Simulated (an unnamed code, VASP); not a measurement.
# Cross-check of Ti9Al44O84 between VASP and the unnamed code

Aim: how closely do two programs agree when they are given the same cell, functional and k mesh? Of the first pair: The structure shown is frame 41 of the unnamed code's trajectory.

Main program and level: unnamed code; plane waves, with VASP 6.6.1 beside it; PBE.

## 1. The starting structure

The cell holds 137 atoms: 9 Ti, 44 Al and 84 O. Cell: a = 11.468 Å, b = 11.468 Å, c = 11.468 Å, α = 90.0°, β = 90.0°, γ = 90.0°. As first built, before any earlier steps moved the atoms or strained the cell (in the runner's words): 137 atoms (9 Ti, 44 Al, 84 O) placed at random at 3.12 g/cm^3, melted at 4000 K for 10 ps at fixed volume with the Morse and Coulomb pair potential with partial charges (Pedone, Malavasi, Menziani, Cormack and Segre, J. Phys. Chem. B 110, 11780 (2006)). Quenched from 4000 K to 300 K at 300 K/ps and fixed volume, held 10 ps at zero pressure.

## 2. The unnamed code: dynamics, PBE

The unnamed code runs on its default PAW (the set named soft_2) files.

One frame of this run of dynamics is then solved in both programs, so the motion causes no difference.

File input.yaml:

```yaml
crystal:
  lattice:
    - [11.46801, 0.0, 0.0]
    - [0.0, 11.46801, 0.0]
    - [0.0, 0.0, 11.46801]
  atoms:
    - { symbol: Ti, position: [0.44636, 0.80996, 0.40423] }
    - { symbol: Ti, position: [0.35196, 0.53261, 0.8367] }
    - { symbol: Ti, position: [0.143, 0.77369, 0.44239] }
    - { symbol: Ti, position: [0.78801, 0.45916, 0.56473] }
    - { symbol: Ti, position: [0.24947, 0.36501, 0.06092] }
    - { symbol: Ti, position: [0.83651, 0.75427, 0.54722] }
    - { symbol: Ti, position: [0.34705, 0.0984, 0.17453] }
    - { symbol: Ti, position: [0.44775, 0.50907, 0.32797] }
    - { symbol: Ti, position: [0.98311, 0.94497, 0.20459] }
    - { symbol: Al, position: [0.41451, 0.63999, 0.07069] }
    - { symbol: Al, position: [0.01426, 0.16218, 0.61508] }
    - { symbol: Al, position: [0.81618, 0.56459, 0.1851] }
    - { symbol: Al, position: [0.93485, 0.52048, 0.78503] }
    - { symbol: Al, position: [0.73841, 0.07176, 0.18183] }
    - { symbol: Al, position: [0.73417, 0.74201, 0.79584] }
    - { symbol: Al, position: [0.14277, 0.73984, 0.92897] }
    - { symbol: Al, position: [0.59961, 0.45911, 0.10892] }
    - { symbol: Al, position: [0.74244, 0.50381, 0.91774] }
    - { symbol: Al, position: [0.19813, 0.56285, 0.2265] }
    - { symbol: Al, position: [0.7387, 0.96358, 0.94877] }
    - { symbol: Al, position: [0.64476, 0.72047, 0.04262] }
    - { symbol: Al, position: [0.61014, 0.12731, 0.61409] }
    - { symbol: Al, position: [0.50971, 0.93407, 0.08453] }
    - { symbol: Al, position: [0.66985, 0.98355, 0.43059] }
    - { symbol: Al, position: [0.39646, 0.80315, 0.9039] }
    - { symbol: Al, position: [0.3561, 0.76019, 0.64492] }
    - { symbol: Al, position: [0.2312, 0.93907, 0.80889] }
    - { symbol: Al, position: [0.49494, 0.31389, 0.47898] }
    - { symbol: Al, position: [0.00164, 0.51459, 0.03935] }
    - { symbol: Al, position: [0.12615, 0.05895, 0.3815] }
[... 101 atom lines left out ...]
    - { symbol: O, position: [0.42625, 0.66048, 0.91894] }
    - { symbol: O, position: [0.02906, 0.59774, 0.69689] }
    - { symbol: O, position: [0.16991, 0.3705, 0.51624] }
    - { symbol: O, position: [0.59433, 0.77837, 0.75138] }
    - { symbol: O, position: [0.31379, 0.07164, 0.84152] }
    - { symbol: O, position: [0.33488, 0.27405, 0.15356] }
kpoints:
  mp_grid: { grid: [1, 1, 1] }
hamiltonian:
  xc: pbe
scf:
  occupations: { method: fermi_dirac, width: 0.05 }
output:
  forces: true
md:
  timestep: 1.0
  n_steps: 122
  ensemble: nvt_langevin
  temperature: 300
  initial_velocities: maxwell_boltzmann
  seed: 4645
```

The run is started by

```bash
$ dft run input.yaml --threads 4 --pin off --max-ram 8192MiB --backend cpu --events-out ev --progress --plain --runs-dir out
```

Numbers of over 12 decimals in the logs are rounded to 6 here.

Log:

```text
Warning: md: disabling space-group detection — thermal motion breaks the input geometry's symmetry, so no spatial operation reduces the k-mesh or symmetrises the density; time reversal is kept, so that k and −k are solved as one point where they differ and the mesh holds both, and exact exchange and, on two spinor components, a DFT+U term hold to it where the run has them: on two components no moment then forms, and  [...]
Engine: dft, aarch64-unknown-linux-gnu
Pseudopotentials: kind: paw
Pseudopotential: Ti, paw, valence charge 12, recommended cutoff 420 eV (normal), Ti.paw
Pseudopotential: Al, paw, valence charge 3, recommended cutoff 420 eV (normal), Al.paw
Pseudopotential: O, paw, valence charge 6, recommended cutoff 420 eV (normal), O.paw
Functional definition: PBE
  parameter kappa = 0.804
  parameter beta = 0.066725
  exchange = pbe_x(kappa = kappa, mu = beta*pi^2/3)
  correlation = pbe_c(beta = beta)
Crystal: 137 atoms, lattice volume = 1508.218 Å³
Basis set: ecut = 420 eV, 29423 PW (Γ), exchange–correlation on 160×160×160 points (8 copies of the dense FFT grid, shifted against one another)
Bands: 509, of which v1, the nominal top of the filled ones, is band 372 counted from 1 (371 counted from 0)
Symmetry: 1 space group operations
k-points: 1
Non-local potential: Ti, projectors of the file, l = 0: 3, l = 1: 2, l = 2: 3, l = 3: 1
Non-local potential: Al, projectors of the file, l = 0: 2, l = 1: 2, l = 2: 1
Non-local potential: O, projectors of the file, l = 0: 2, l = 1: 2, l = 2: 1
PAW form: soft (Blöchl's): semilocal exchange-correlation on the pseudo side does not see the compensation charge
PAW one-centre angular grid: Ti, 590 points (default); XC on 64 Gauss nodes
PAW one-centre angular grid: Al, 110 points (default); XC on 64 Gauss nodes
PAW one-centre angular grid: O, 110 points (default); XC on 64 Gauss nodes
Initial density: superposition of atomic densities (neutral atoms: chi_scale 0, normalization atom), corrected by the library's trained network
Initial wavefunctions: pseudopotential atomic-orbital guess
Functional: x = pbe(κ = 0.804, μ = 0.219515), c = pbe(β = 0.066725)
SCF iter   1: F=—  HF=-93978.601091 eV  |F-HF|=—  |Δ(HF+E_count)|=         —  Δρ=3.50e-3  dr2=1.79e-1  ethr=1.77e-3  ⟨swp⟩=6.0  Hψ=2206  notcnv=0  defer=36
preconditioner: auto → Resta (q_TF=auto, 2.425 Å⁻¹)  ε∞=4.2  [insulator: Δε(μ)=2.496 eV  Ē_g=13.909 eV  σ=0.050 eV  W_gap=1.00  n_scr=364 (ndim 8)  ℏωp=24.8 eV  f_vac=0.055  D(μ)=0.00/eV (n_scr^D=0)  ε∞_Penn≈4.2]
SCF iter   2: F=—  HF=-93978.581007 eV  |F-HF|=—  |Δ(HF+E_count)|=   2.01e-2  Δρ=1.79e-3  dr2=4.09e-2  ethr=2.41e-5  ⟨swp⟩=2.0  Hψ=809  notcnv=0  defer=114
SCF iter   3: F=—  HF=-93978.584619 eV  |F-HF|=—  |Δ(HF+E_count)|=   3.61e-3  Δρ=9.01e-4  dr2=1.55e-2  ethr=5.49e-6  ⟨swp⟩=4.0  Hψ=741  notcnv=0  defer=114
SCF iter   4: F=—  HF=-93978.585313 eV  |F-HF|=—  |Δ(HF+E_count)|=   6.94e-4  Δρ=4.93e-4  dr2=4.56e-3  ethr=2.09e-6  ⟨swp⟩=3.0  Hψ=762  notcnv=0  defer=114
SCF iter   5: F=—  HF=-93978.584739 eV  |F-HF|=—  |Δ(HF+E_count)|=   5.74e-4  Δρ=1.70e-4  dr2=4.46e-4  ethr=6.13e-7  ⟨swp⟩=2.0  Hψ=969  notcnv=0  defer=119
SCF iter   6: F=—  HF=-93978.584859 eV  |F-HF|=—  |Δ(HF+E_count)|=   1.20e-4  Δρ=9.72e-5  dr2=1.41e-4  ethr=6.00e-8  ⟨swp⟩=2.0  Hψ=740  notcnv=0  defer=119
SCF iter   7: F=—  HF=-93978.584882 eV  |F-HF|=—  |Δ(HF+E_count)|=   2.34e-5  Δρ=3.75e-5  dr2=2.36e-5  ethr=1.89e-8  ⟨swp⟩=2.0  Hψ=744  notcnv=0  defer=119
SCF iter   8: F=—  HF=-93978.584410 eV  |F-HF|=—  |Δ(HF+E_count)|=   4.72e-4  Δρ=1.80e-5  dr2=5.33e-6  ethr=3.18e-9  ⟨swp⟩=2.0  Hψ=754  notcnv=0  defer=119
SCF iter   9: F=—  HF=-93978.584413 eV  |F-HF|=—  |Δ(HF+E_count)|=   2.54e-6  Δρ=8.37e-6  dr2=1.18e-6  ethr=7.17e-10  ⟨swp⟩=2.0  Hψ=744  notcnv=0  defer=119
SCF iter  10: F=—  HF=-93978.584413 eV  |F-HF|=—  |Δ(HF+E_count)|=   7.46e-7  Δρ=4.70e-6  dr2=3.80e-7  ethr=1.59e-10  ⟨swp⟩=2.0  Hψ=729  notcnv=0  defer=119
SCF iter  11: F=-93978.584413 eV  HF=-93978.584413 eV  |F-HF|=1.09e-8  |Δ(HF+E_count)|=   1.20e-7  Δρ=1.88e-6  dr2=5.54e-8  ethr=1.34e-11  ⟨swp⟩=2.0  Hψ=1613  notcnv=0
SCF 1 converged in 11 iterations: F = -93978.584413 eV  dr2 = 5.54e-8
  greatest PAW one-centre occupation: 0.999 electrons in one spin orbital (limit 2), on the Ti atom at site 1 (counted from 0), in its partial waves of l = 0
md step     0: t =     0.00 fs  T =   297.8 K  F+E_penalty+E_count = -93978.58441340 eV  E_kin = 5.273808 eV  (11 SCF iters)
Initial density: handed on by an earlier stage of this run
[...]
SCF iter   7: F=—  HF=-93982.276728 eV  |F-HF|=—  |Δ(HF+E_count)|=   6.88e-7  Δρ=1.14e-5  dr2=1.96e-6  ethr=2.02e-9  ⟨swp⟩=2.0  Hψ=840  notcnv=0
SCF iter   8: F=—  HF=-93982.276729 eV  |F-HF|=—  |Δ(HF+E_count)|=   6.78e-7  Δρ=6.73e-6  dr2=7.21e-7  ethr=2.64e-10  ⟨swp⟩=2.0  Hψ=874  notcnv=0
SCF iter   9: F=-93982.276729 eV  HF=-93982.276729 eV  |F-HF|=1.16e-10  |Δ(HF+E_count)|=   1.25e-7  Δρ=2.17e-6  dr2=8.19e-8  ethr=1.34e-11  ⟨swp⟩=3.0  Hψ=1760  notcnv=0
SCF 123 converged in 9 iterations: F = -93982.276729 eV  dr2 = 8.19e-8
md step   122: t =   122.00 fs  T =   331.9 K  F+E_penalty+E_count = -93982.27672905 eV  E_kin = 5.878315 eV  (9 SCF iters)
SCF converged after 9 iterations
Free energy (F): -93982.276729 eV
Harris-Foulkes:  -93982.276729 eV  (|F-HF|=1.16e-10)
Internal energy: -93982.276729 eV  (E = F + TS)
E sigma→0 (E₀):  -93982.276729 eV
Fermi energy:    7.070200 eV
--- Per-component energies (eV) ---
  E_band       = -2979.560432
  E_kinetic    = 18540.828637
  E_local      = -48402.741813  (includes V_loc(G=0)·N_el)
  E_nonlocal   = 4491.308017
  E_hartree    = 18764.035164
  E_xc         = -8923.220366
  E_vxc        = -10411.211103  (∫ρ·V_xc dr)
  E_paw        = -43303.178631  (= ΣΔE_a)
  E_vpaw       = -4726.026231  (= ΣTr[D̂ρ^β])
  E_aug_tail   = 0.211627  (compensation charges beyond the density's cutoff)
  E_ewald      = -35149.519364
  E_smearing   = -0.000000  (= −TS)
  E_closure    = -0.000000  (closes the sum)
  Σ components = -93982.276729   (vs F -93982.276729, Δ=0.00e0)
--- Forces (eV/Å), atoms counted from 1 ---
  atom   1  Ti    -0.83654245    -1.29875447     1.09064372
  atom   2  Ti     0.33275679     0.42570998     0.15452926
  atom   3  Ti     0.45458068     0.39793339     0.33926472
  atom   4  Ti     2.43486133    -0.17970544     0.35154921
  atom   5  Ti     0.24111050    -1.58721763     0.84741212
  atom   6  Ti     2.12537478    -0.07154839     0.52333100
  atom   7  Ti     0.22305112     1.06215573     0.38532003
  atom   8  Ti    -1.19455297    -1.03468914     0.63200150
  atom   9  Ti    -0.04154843     2.35738546    -0.24835527
  atom  10  Al     0.52108567     1.84492287     0.26024370
  atom  11  Al     0.64962828     1.00895869     0.02516039
  atom  12  Al     0.67616106     0.17867161    -0.06674816
  atom  13  Al    -0.14630357     0.59220509    -0.99760602
  atom  14  Al     0.67131014    -0.76694178    -0.43855875
  atom  15  Al    -0.14051197    -0.66147683     0.89583845
  atom  16  Al     0.17358654    -0.43667997     0.14020473
  atom  17  Al     0.14328512    -0.66651875     1.41032597
  atom  18  Al     1.10008679     2.38276718     0.67397977
  atom  19  Al     0.52352618    -0.41104737     0.20740956
  atom  20  Al    -1.07200691     0.26165983     1.30043382
  atom  21  Al    -1.13475118    -0.08607594     0.53156365
  atom  22  Al    -0.87282782     1.44986080    -0.02629265
  atom  23  Al     0.20663309    -0.17214030    -1.25185246
  atom  24  Al     0.62618878     0.14475231     0.30488712
[...]
atom 130  O     -0.86845997     0.16492376    -0.37642609
  atom 131  O     -0.38813898    -0.12258627    -0.20823085
  atom 132  O      0.00770351     0.05366678     0.98716686
  atom 133  O      0.21723506     0.37772230     0.18714290
  atom 134  O     -0.58486581    -0.09300279    -1.93478171
  atom 135  O      0.68168800    -1.04452190    -0.41041237
  atom 136  O      0.10341864     0.63339167    -0.31902479
  atom 137  O     -0.30432145     0.00119177    -0.70383568
  max |Σ_I F_I| component: 5.37e-5 eV/Å
--- MD trajectory: 122 steps, t = 0.0 → 122.0 fs ---
  final state: T = 331.9 K   F+E_penalty+E_count = -93982.27672905 eV   E_kin = 5.878315 eV
```

Wall time 30 min (4 threads of Arm Neoverse V2, shared host); peak memory 2.5 GiB.

The column dr2 measures how far the density is from self-consistency, as an energy; F and HF (Harris–Foulkes) agree once it is small.

## 3. VASP: single point, PBE, pair 1

The same cell, functional, mesh and smearing now go to VASP, with its own data sets.

Lines of VASP's logs that name or quote its potential files are left out.

File INCAR:

```
SYSTEM = Ti9Al44O84
PREC = Accurate
ENCUT = 520
EDIFF = 1E-06
NELM = 120
ISMEAR = -1
SIGMA = 0.05
LREAL = Auto
ALGO = Normal
GGA = PE
NBANDS = 467
LASPH = .TRUE.
LORBIT = 11
LWAVE = .FALSE.
LCHARG = .FALSE.
ISIF = 2
GGA_COMPAT = .FALSE.
EFERMI = MIDGAP
```

File POSCAR:

```
Ti9Al44O84
1.0
   11.4680100000      0.0000000000      0.0000000000
    0.0000000000     11.4680100000      0.0000000000
    0.0000000000      0.0000000000     11.4680100000
Ti Al O
9 44 84
Direct
    0.4426574445      0.8144743508      0.4064698234
    0.3499299355      0.5359953471      0.8326030410
    0.1492150774      0.7679361982      0.4385242078
    0.7915671507      0.4543508420      0.5577602391
    0.2575512229      0.3628877198      0.0516567391
    0.8333529531      0.7581175810      0.5374341320
    0.3441835157      0.1019270126      0.1734389837
    0.4523888626      0.5189828052      0.3331789909
    0.9781034373      0.9407909480      0.1931110977
    0.4122249632      0.6333967271      0.0860044594
    0.0036449218      0.1615537482      0.6101930501
    0.8143784318      0.5715551347      0.1919164703
    0.9411048647      0.5293507766      0.7775455375
    0.7275455811      0.0695935912      0.1804933899
    0.7342250312      0.7486128805      0.7856637725
    0.1339029178      0.7321584128      0.9208659567
    0.6056412577      0.4556065089      0.1083361455
    0.7473223340      0.5056936644      0.9220518643
    0.1842603904      0.5733078363      0.2255753178
    0.7392128190      0.9517693131      0.9566960615
    0.6480025741      0.7173868875      0.0361876210
    0.6071585218      0.1353417027      0.6133234973
    0.5050309513      0.9438952355      0.0756888074
    0.6874601609      0.9788184698      0.4289846277
    0.3968081646      0.7949679151      0.9127302819
    0.3514123200      0.7527373973      0.6405296124
    0.2263775494      0.9398840775      0.8030076709
    0.5037404048      0.3075686191      0.4672911865
    0.0022933360      0.5131753460      0.0514823409
    0.1386116685      0.0544732696      0.3690526953
[... 101 atom lines left out ...]
    0.4303449334      0.6512725399      0.9269786127
    0.0170997409      0.6060598133      0.6730635917
    0.1434599377      0.3763163792      0.5140037374
    0.5872771300      0.7717642381      0.7566962359
    0.3193317760      0.0735088302      0.8504875737
    0.3457356595      0.2777639713      0.1510898578
```

File KPOINTS:

```
Automatic mesh
0
Gamma
1 1 1
0 0 0
```

The projector-augmented-wave data sets are Ti_sv, Al and O (PBE family, release 64).

The run is started by

```bash
$ export OMP_NUM_THREADS=3
$ mpirun -np 1 vasp_gam
```

Log:

```text
[banner, memory and clock lines left out]
running    1 mpi-ranks, on    1 nodes
[...]
Offloading initialized ...    1 GPUs detected
[...]
LDA part: xc-table for (Slater+PW92), standard interpolation
 POSCAR, INCAR and KPOINTS ok, starting setup
[...]
entering main loop
       N       E                     dE             d eps       ncg     rms          rms(c)
DAV:   1     0.922382653619E+04    0.92238E+04   -0.42418E+05   942   0.169E+03
DAV:   2     0.147960471028E+03   -0.90759E+04   -0.85063E+04  1102   0.455E+02
DAV:   3    -0.114032606430E+04   -0.12883E+04   -0.12673E+04  1073   0.186E+02
DAV:   4    -0.122146290760E+04   -0.81137E+02   -0.80740E+02  1276   0.476E+01
[...]
DAV:  19    -0.103159806639E+04   -0.28039E-05   -0.19188E-05  1220   0.106E-02    0.719E-03
DAV:  20    -0.103159806744E+04   -0.10533E-05   -0.51976E-06   996   0.599E-03    0.471E-03
DAV:  21    -0.103159806742E+04    0.19292E-07   -0.19069E-06   668   0.317E-03
   1 F= -.10315981E+04 E0= -.10315981E+04  d E =-.111450E-07
```

OUTCAR, selected parts (step 3):

```text
  Total       69.0150670     33.1085377     65.3186535     -0.3030485     -8.0233291      7.0447760
  in kB       73.3145726     35.1711358     69.3878797     -0.3219278     -8.5231670      7.4836520
  external PRESSURE =      59.2911960 kB  Pullay stress =       0.0000000 kB

 POSITION                                       TOTAL-FORCE (eV/Angst)
 -----------------------------------------------------------------------------------
      5.07640      9.34040      4.66140         0.263316      0.266901     -1.297820
      4.01300      6.14680      9.54830        -0.359768     -0.457888     -0.138630
      1.71120      8.80670      5.02900        -1.879839      2.062917     -0.065078
[...]
10.74920      5.49350      5.37590        -0.212998     -0.502461      0.004724
      5.36930      5.40190      5.73480        -0.150856     -0.729160     -1.070758
     11.06780      6.13950      2.55100         0.463329     -0.002506     -1.521040
      5.64220      1.15830      0.77490         0.553055      0.200970     -1.581970
      1.02240     10.49470      4.56560         0.431798     -2.236467      0.459822
     10.36810      9.33760      2.80160        -0.134956      0.753308     -0.246818
      8.08150      0.12330      6.64990        -0.542804      0.926421     -0.835784
      8.80330      7.19360      6.59500         0.294722     -0.571139      0.021207
     10.04410      0.53120      1.31610        -0.321816      0.065876     -0.980473
      7.88340     11.39150      9.33320        -1.308332     -0.836747     -1.122655
[...]
-----------------------------------------------------------------------------------
    total drift:                                0.002099     -0.034887      0.015955

  FREE ENERGIE OF THE ION-ELECTRON SYSTEM (eV)
  ---------------------------------------------------
  free  energy   TOTEN  =     -1031.5980674209 eV

  energy  without entropy=    -1031.5980674098  energy(sigma->0) =    -1031.59806742

[... 3 further parts left out ...]
[key lines of the parts left out:]
E-fermi :   5.3512
```

The run ends at a pressure of 5.93 GPa, with forces up to 3.0 eV/Å.

## 4. Comparison

Known differences besides the potentials themselves: the cutoff is 420 eV in the unnamed code and 520 eV in VASP (PREC = Accurate, projectors in real space). Total energies have different zeros and are not compared.

Forces on 10 of the 137 atoms, those with the largest forces and the largest differences (eV/Å; atoms numbered as in POSCAR):

```
atom        unnamed x, y, z           VASP x, y, z
 Ti1   0.277, 0.256, -1.176   0.263, 0.267, -1.298
 Ti3  -1.827, 2.081, -0.141  -1.880, 2.063, -0.065
Al53  -0.485, 2.342, -0.727  -0.486, 2.367, -0.738
 O66  -1.021, -0.815, 1.145  -0.994, -0.825, 1.285
 O70   0.703, 1.292, -1.865   0.702, 1.311, -1.888
 O72  -2.376, 1.055, -1.355  -2.406, 1.064, -1.357
 O80  0.356, -0.472, -0.016   0.295, -0.571, 0.021
O112  -1.579, -1.389, 1.355  -1.598, -1.416, 1.368
O124   0.478, -2.771, 0.325   0.481, -2.793, 0.329
O133  -1.854, -0.526, 1.331  -1.908, -0.519, 1.321
```

The forces differ by 27 meV/Å r.m.s., which is 3.1 % of the r.m.s. force of 0.868 eV/Å (both taken over all components).

## 5. The unnamed code: dynamics, PBE

One frame of this run of dynamics is then solved in both programs, so the motion causes no difference.

The structure compared here is frame 82 of the unnamed code's trajectory.

This is the run of step 2 again, met here at its other cell.

(Part 1 of 2 ends here.)

[Lines on the potential files, build, host, timing and source positions are cut from VASP's logs without a mark.]

[Logs are printed without paths, hosts, clocks, repeated set-up lines and the standing remarks that a program may print on its own settings, such as how far it seeks lower states.]

[Hosts, paths, dates, database ids (printed as entryN), source tags and the programs' standing remarks are cut or masked in the printed files.]

[VASP runs that did not converge can be left out without a line of their own.]
